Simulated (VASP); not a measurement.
# GaIr (Pm-3m) in VASP: further runs

Runs on GaIr. Level: PBEsol. Tasks: single point.

Program: VASP 6.6.1. These are calculated values, not measurements. Logs are shortened: lines on timing, memory, paths and dates and some standing lists are left out, and cuts for length are marked.

## Step 1: The structure

The structure is cubic, space group Pm-3m (No. 221). Conventional cell: a = 3.004 Å, b = 3.004 Å, c = 3.004 Å, α = 90.00°, β = 90.00°, γ = 90.00°. Around Ga (site symmetry m-3m) lie 8 Ir at 2.60 Å. Around Ir (site symmetry m-3m) lie 8 Ga at 2.60 Å.

## Step 2: Single point, PBEsol

File INCAR:

```
PREC = Accurate ; ENCUT = 520
EDIFF = 1E-7 ; ISMEAR = 1
SIGMA = 0.2 ; LREAL = False
LASPH = True ; NELM = 100
ALGO = Normal ; ISIF = 2
LWAVE = False ; LCHARG = False
GGA = PS ; NBANDS = 18
```

File KPOINTS:

```
regular mesh
0
Gamma
  10 10 10
```

File POSCAR:

```
GaIr
1.0
    3.0040000000      0.0000000000      0.0000000000
    0.0000000000      3.0040000000      0.0000000000
    0.0000000000      0.0000000000      3.0040000000
Ga Ir
1 1
Direct
    0.0000000000      0.0000000000      0.0000000000
    0.5000000000      0.5000000000      0.5000000000
```

Potentials or basis: VASP PAW PBE potentials, release 64 (Ga_d, Ir).

Run with:

```
$ cat potpaw_PBE.64/Ga_d/POTCAR potpaw_PBE.64/Ir/POTCAR > POTCAR
$ mpirun -np 1 vasp_std > vasp.out
```

OUTCAR:

```text
PREC = Accurate
   ENCUT = 520
   EDIFF = 1E-7
   ISMEAR = 1
   LREAL = False
   LASPH = True
   NELM = 100
   ISIF = 2
   GGA = PS

 ion  position               nearest neighbor table
   1  0.000  0.000  0.000-   2 2.60   2 2.60   2 2.60   2 2.60   2 2.60   2 2.60   2 2.60   2 2.60

   2  0.500  0.500  0.500-   1 2.60   1 2.60   1 2.60   1 2.60   1 2.60   1 2.60   1 2.60   1 2.60

  LATTYP: Found a simple cubic cell.
 ALAT       =     3.0040000000

  Lattice vectors:

 A1 = (   3.0040000000,   0.0000000000,   0.0000000000)
 A2 = (   0.0000000000,   3.0040000000,   0.0000000000)
 A3 = (   0.0000000000,   0.0000000000,   3.0040000000)

Analysis of symmetry for initial positions (statically):
=====================================================================
 Subroutine PRICEL returns:
 Original cell was already a primitive cell.

 Routine SETGRP: Setting up the symmetry group for a
 simple cubic supercell.

 Subroutine GETGRP returns: Found 48 space group operations
 (whereof 48 operations were pure point group operations)
 out of a pool of 48 trial point group operations.

The static configuration has the point symmetry O_h .

Analysis of symmetry for dynamics (positions and initial velocities):
=====================================================================
 Subroutine PRICEL returns:
 Original cell was already a primitive cell.

 Routine SETGRP: Setting up the symmetry group for a
 simple cubic supercell.

 Subroutine GETGRP returns: Found 48 space group operations
 (whereof 48 operations were pure point group operations)
 out of a pool of 48 trial point group operations.

The dynamic configuration has the point symmetry O_h .

 Subroutine INISYM returns: Found 48 space group operations
 (whereof 48 operations are pure point group operations),
 and found     1 'primitive' translations

----------------------------------------------------------------------------------------

                                     Primitive cell

  volume of cell :      27.1081

  direct lattice vectors                    reciprocal lattice vectors
     3.004000000  0.000000000  0.000000000     0.332889481  0.000000000  0.000000000
     0.000000000  3.004000000  0.000000000     0.000000000  0.332889481  0.000000000
     0.000000000  0.000000000  3.004000000     0.000000000  0.000000000  0.332889481

  length of vectors
     3.004000000  3.004000000  3.004000000     0.332889481  0.332889481  0.332889481

  position of ions in fractional coordinates (direct lattice)
     0.000000000  0.000000000  0.000000000
     0.500000000  0.500000000  0.500000000

  ion indices of the primitive-cell ions
   primitive index   ion index
                 1           1
                 2           2

----------------------------------------------------------------------------------------

 KPOINTS: regular mesh

Automatic generation of k-mesh.
 Grid dimensions read from file:
 generate k-points for:   10   10   10

 Generating k-lattice:

  Cartesian coordinates                     Fractional coordinates (reciprocal lattice)
     0.033288948  0.000000000  0.000000000     0.100000000  0.000000000  0.000000000
     0.000000000  0.033288948  0.000000000     0.000000000  0.100000000  0.000000000
     0.000000000  0.000000000  0.033288948     0.000000000  0.000000000  0.100000000

  Length of vectors
     0.033288948  0.033288948  0.033288948

  Shift w.r.t. Gamma in fractional coordinates (k-lattice)
     0.000000000  0.000000000  0.000000000

 Subroutine IBZKPT returns following result:
 ===========================================

 Found     56 irreducible k-points:

 Following reciprocal coordinates:
            Coordinates               Weight
  0.000000  0.000000  0.000000      1.000000
  0.100000  0.000000  0.000000      6.000000
  0.200000  0.000000  0.000000      6.000000
  0.300000  0.000000  0.000000      6.000000
  0.400000  0.000000  0.000000      6.000000
  0.500000  0.000000  0.000000      3.000000
[... 16 lines left out ...]
  0.200000  0.100000  0.100000     24.000000
  0.300000  0.100000  0.100000     24.000000
 [... further k-points ...]
   k-points           NKPTS =     56   k-points in BZ     NKDIM =     56   number of bands    NBANDS=     18
   number of dos      NEDOS =    301   number of ions     NIONS =      2
   total plane-waves  NPLWV =  13824
   dimension x,y,z NGX =    24 NGY =   24 NGZ =   24
   dimension x,y,z NGXF=    48 NGYF=   48 NGZF=   48
   ions per type =               1   1
   NGX,Y,Z   is equivalent  to a cutoff of  13.28, 13.28, 13.28 a.u.
   NGXF,Y,Z  is equivalent  to a cutoff of  26.56, 26.56, 26.56 a.u.
 SYSTEM =  unknown system
   PREC   = accura    normal or accurate (medium, high low for compatibility)
   ISTART =      0    job   : 0-new  1-cont  2-samecut
   ICHARG =      2    charge: 1-file 2-atom 10-const
   ISPIN  =      1    spin polarized calculation?
   LNONCOLLINEAR =      F non collinear calculations
   LSORBIT =      F    spin-orbit coupling
   LASPH  =      T    aspherical Exc in radial PAW
   ENCUT  =  520.0 eV  38.22 Ry    6.18 a.u.   5.59  5.59  5.59*2*pi/ulx,y,z
   NELM   =    100;   NELMIN=  2; NELMDL= -5     # of ELM steps
   EDIFF  = 0.1E-06   stopping-criterion for ELM
   LREAL  =      F    real-space projection
   EDIFFG = 0.1E-05   stopping-criterion for IOM
   NSW    =      0    number of steps for IOM
   IBRION =     -1    ionic relax: 0-MD 1-quasi-New 2-CG
   NFREE  =      0    steps in history (QN), initial steepest desc. (CG)
   ISIF   =      2    stress and relaxation
   ISYM   =      2    0-nonsym 1-usesym 2-fastsym
   POTIM  = 0.5000    time-step for ionic-motion
   TEBEG  =    0.0;   TEEND  =   0.0 temperature during run
   PSTRESS=    0.0 pullay stress
   NELECT =      22.0000    total number of electrons
   NUPDOWN=      -1.0000    fix difference up-down
   EMIN   =  10.00;   EMAX   =-10.00  energy-range for DOS
   EFERMI =   0.00;   METHOD = LEGACY
   ISMEAR =     1;   SIGMA  =   0.20  broadening in eV -4-tet -1-fermi 0-gaus
   EFERMI_NEDOS =   21; number of points for ismear=-14 and -15
   IALGO  =     38    algorithm
   IMIX   =      4    mixing-type and parameters
     AMIX     =   0.40;   BMIX     =  1.00
     AMIX_MAG =   1.60;   BMIX_MAG =  1.00
  volume/ion in A,a.u.               =      13.55        91.47
  Fermi-wavevector in a.u.,A,eV,Ry     =   1.527035  2.885679 31.726574  2.331837
  Thomas-Fermi vector in A             =   2.634987
   LORBIT       =      0    0 simple, 1 ext, 2 COOP (PROOUT), +10 PAW based schemes
   GGA     = PS    functional components
   LHFCALC =     F    Hartree Fock is set to
   AEXX    =    0.0000 exact exchange contribution
   IVDW    =     0    specifies the selected vdW correction
   LEPSILON=     F    determine dielectric tensor
   LRPA    =     F    only Hartree local field effects (RPA)
 non-spin polarized calculation
 Methfessel and Paxton  Order N= 1 SIGMA  =   0.20
  energy-cutoff  :      520.00
  volume of cell :       27.11
 maximum number of plane-waves:       740
 NGX is ok and might be reduce to    24
   NGX = 11   NGY = 11   NGZ = 11

 number of electron      22.0000007 magnetization

 Free energy of the ion-electron system (eV)
  ---------------------------------------------------
  ext. energy  EPLUGINS =         0.00000000
  ---------------------------------------------------
  free energy    TOTEN  =       -13.98221825 eV

  energy without entropy =      -13.98438729  energy(sigma->0) =      -13.98294126

 E-fermi :  10.0685     XC(G=0): -13.6572

 val. band max:       10.0627497838   @ k =   0.4000   0.4000   0.4000
 cond. band min:      10.1092683124   @ k =   0.5000   0.4000   0.1000
 fundamental gap:      0.0465185286
 Fermi energy:        10.0684550071

 k-point     1 :       0.0000    0.0000    0.0000
  band No.  band energies     occupation
      1      -5.5662      2.00000
      2      -5.5662      2.00000
      3      -5.2963      2.00000
      4      -5.2963      2.00000
      5      -5.2963      2.00000
      6      -3.0597      2.00000
[... 10 lines left out ...]
     17      22.6649      0.00000
     18      28.2215      0.00000

 k-point     2 :       0.1000    0.0000    0.0000
  band No.  band energies     occupation
      1      -5.5593      2.00000
      2      -5.5417      2.00000
      3      -5.3013      2.00000
      4      -5.3013      2.00000
      5      -5.2931      2.00000
      6      -2.8575      2.00000
[... 10 lines left out ...]
     17      23.4112      0.00000
     18      28.3125      0.00000

 k-point     3 :       0.2000    0.0000    0.0000
  band No.  band energies     occupation
      1      -5.5410      2.00000
      2      -5.4784      2.00000
      3      -5.3142      2.00000
      4      -5.3142      2.00000
      5      -5.2848      2.00000
      6      -2.2621      2.00000
[... 10 lines left out ...]
     17      25.8670      0.00000
     18      27.7734      0.00000

 k-point     4 :       0.3000    0.0000    0.0000
  band No.  band energies     occupation
      1      -5.5185      2.00000
      2      -5.4017      2.00000
      3      -5.3300      2.00000
      4      -5.3300      2.00000
      5      -5.2744      2.00000
      6      -1.3072      2.00000
[... 375 lines left out ...]
      4      -5.3119      2.00000
      5      -5.2971      2.00000
      6      -2.4558      2.00000
[... 10 lines left out ...]
     17      22.8285      0.00000
     18      28.3717      0.00000

 k-point    23 :       0.2000    0.1000    0.1000
  band No.  band energies     occupation
      1      -5.5051      2.00000
      2      -5.4570      2.00000
      3      -5.3332      2.00000
      4      -5.3256      2.00000
      5      -5.2976      2.00000
      6      -1.8716      2.00000
[... 10 lines left out ...]
     17      25.3602      0.00000
     18      26.0468      0.00000

 k-point    24 :       0.3000    0.1000    0.1000
  band No.  band energies     occupation
      1      -5.4866      2.00000
      2      -5.3809      2.00000
      3      -5.3615      2.00000
      4      -5.3423      2.00000
      5      -5.2943      2.00000
      6      -0.9440      2.00000
[... 10 lines left out ...]
     17      23.7705      0.00000
     18      25.7836      0.00000

 [... further k-points ...]

------------------------ aborting loop because EDIFF is reached ----------------------------------------

  FORCE on cell =-STRESS in cart. coord.  units (eV):
  Direction    XX          YY          ZZ          XY          YZ          ZX
  --------------------------------------------------------------------------------------
  -------------------------------------------------------------------------------------
  Total        0.7501633      0.7501633      0.7501633     -0.0000000     -0.0000000      0.0000000
  in kB       44.3370288     44.3370288     44.3370288     -0.0000000     -0.0000000      0.0000000
  external PRESSURE =      44.3370288 kB  Pullay stress =       0.0000000 kB

 VOLUME and BASIS-vectors are now :
 -----------------------------------------------------------------------------
  energy-cutoff  :      520.00
  volume of cell :       27.11
      direct lattice vectors                 reciprocal lattice vectors
     3.004000000  0.000000000  0.000000000     0.332889481  0.000000000  0.000000000
     0.000000000  3.004000000  0.000000000     0.000000000  0.332889481  0.000000000
     0.000000000  0.000000000  3.004000000     0.000000000  0.000000000  0.332889481

 POSITION                                       TOTAL-FORCE (eV/Angst)
 -----------------------------------------------------------------------------------
      0.00000      0.00000      0.00000         0.000000      0.000000      0.000000
      1.50200      1.50200      1.50200         0.000000      0.000000      0.000000
 -----------------------------------------------------------------------------------
    total drift:                                0.000000      0.000000     -0.000000

  FREE ENERGIE OF THE ION-ELECTRON SYSTEM (eV)
  ---------------------------------------------------
  free  energy   TOTEN  =       -13.9822182459 eV

  energy  without entropy=      -13.9843872856  energy(sigma->0) =      -13.98294126
```

Run time: 27 s. Hardware: 1 thread of Intel Xeon Platinum 8259CL at 2.50GHz (Skylake/Cascade Lake), shared host; peak memory 0.16 GiB.

What came out:

| Item | Value |
| --- | --- |
| Free energy | -13.9822 eV |
| Pressure | 4.4 GPa |
| Band gap on the k mesh | none (metal or under the smearing width) |

Caveat: the PAW data sets were made with another functional, which shifts forces and pressure a little.

## Step 3: Single point, PBEsol

File INCAR:

```
PREC = Accurate
ENCUT = 520
EDIFF = 1E-6
ISMEAR = 1
SIGMA = 0.1
LREAL = False
LASPH = True
NELM = 100
ALGO = Normal
ISIF = 2
LWAVE = False
LCHARG = False
GGA = PS
NBANDS = 18
```

KPOINTS is that of step 2.

POSCAR is that of step 2.

Potentials or basis: VASP PAW PBE potentials, release 64 (Ga_d, Ir).

Run with:

```
$ cat potpaw_PBE.64/Ga_d/POTCAR potpaw_PBE.64/Ir/POTCAR > POTCAR
$ mpirun -np 1 vasp_std > vasp.out
```

Wall time 22 s (1 thread of Intel Xeon Platinum 8259CL at 2.50GHz (Skylake/Cascade Lake), shared host); peak memory 0.16 GiB.

Results (log left out):

| Property | Result |
| --- | --- |
| Free energy | -13.9830 eV |
| Pressure | 4.4 GPa |
| Band gap on the k mesh | none (metal or under the smearing width) |

Levels at points of the mesh, in eV from the Fermi level:
```csv
k point,band 7,band 8,band 9,band 10,band 11,band 12,band 13,band 14,band 15,band 16
"(0.00, 0.00, 0.00)",-5.33,-5.33,-1.53,-1.53,-1.53,3.77,3.77,3.77,9.39,12.59
"(0.50, 0.00, 0.00)",-8.47,-5.00,-3.76,-3.76,-1.48,0.20,8.69,11.01,11.01,11.11
"(0.50, 0.50, 0.00)",-5.06,-3.58,-3.58,-2.73,-2.73,-0.24,2.84,3.54,8.35,12.53
"(0.50, 0.50, 0.50)",-6.88,-6.88,-1.72,-0.13,-0.13,3.42,3.42,3.42,6.33,7.26
```

Caveat: the PAW data sets were made with another functional, which shifts forces and pressure a little.
